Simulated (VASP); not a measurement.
A run of VASP 6.6.1 is set up as follows.

The input INCAR:

```
SYSTEM = Sb3Au
PREC = Accurate ; ENCUT = 520
EDIFF = 1E-6 ; ISMEAR = 0
SIGMA = 0.1 ; LREAL = .FALSE.
LASPH = .TRUE. ; NELM = 100
ALGO = Normal ; ISIF = 2
LWAVE = .FALSE. ; LCHARG = .FALSE.
GGA = PS ; NBANDS = 21
```

Contents of KPOINTS:

```
regular mesh
0
G
  10 10 10
  0 0 0
```

The input POSCAR:

```
Sb3Au
1.0
   -3.0400000000      3.0400000000      3.0400000000
    3.0400000000     -3.0400000000      3.0400000000
    3.0400000000      3.0400000000     -3.0400000000
Sb Au
3 1
Direct
    0.0000000000      0.5000000000      0.5000000000
    0.5000000000      0.0000000000      0.5000000000
    0.5000000000      0.5000000000      0.0000000000
    0.0000000000      0.0000000000      0.0000000000
```

Potentials or basis: VASP PAW PBE potentials, release 64 (Sb, Au).

Launch:

```bash
$ cat potpaw_PBE.64/Sb/POTCAR potpaw_PBE.64/Au/POTCAR > POTCAR
$ mpirun -np 1 vasp_std > vasp.out
```

**Question.** Estimate the band gap on the k mesh.

**Answer.** None (metal or under the smearing width).

**Question.** What does it give for the pressure?

**Answer.** -6.4 GPa.

Caveat: the PAW data sets were made with another functional, which shifts forces and pressure a little. Spin-orbit coupling is left out, which matters for the levels of Au, Sb.

The PBEsol single point behind this (4 atoms in its input) took 39 s (wall time) on one MPI rank of Intel Xeon 6975P-C (Granite Rapids). The host was shared with other jobs.
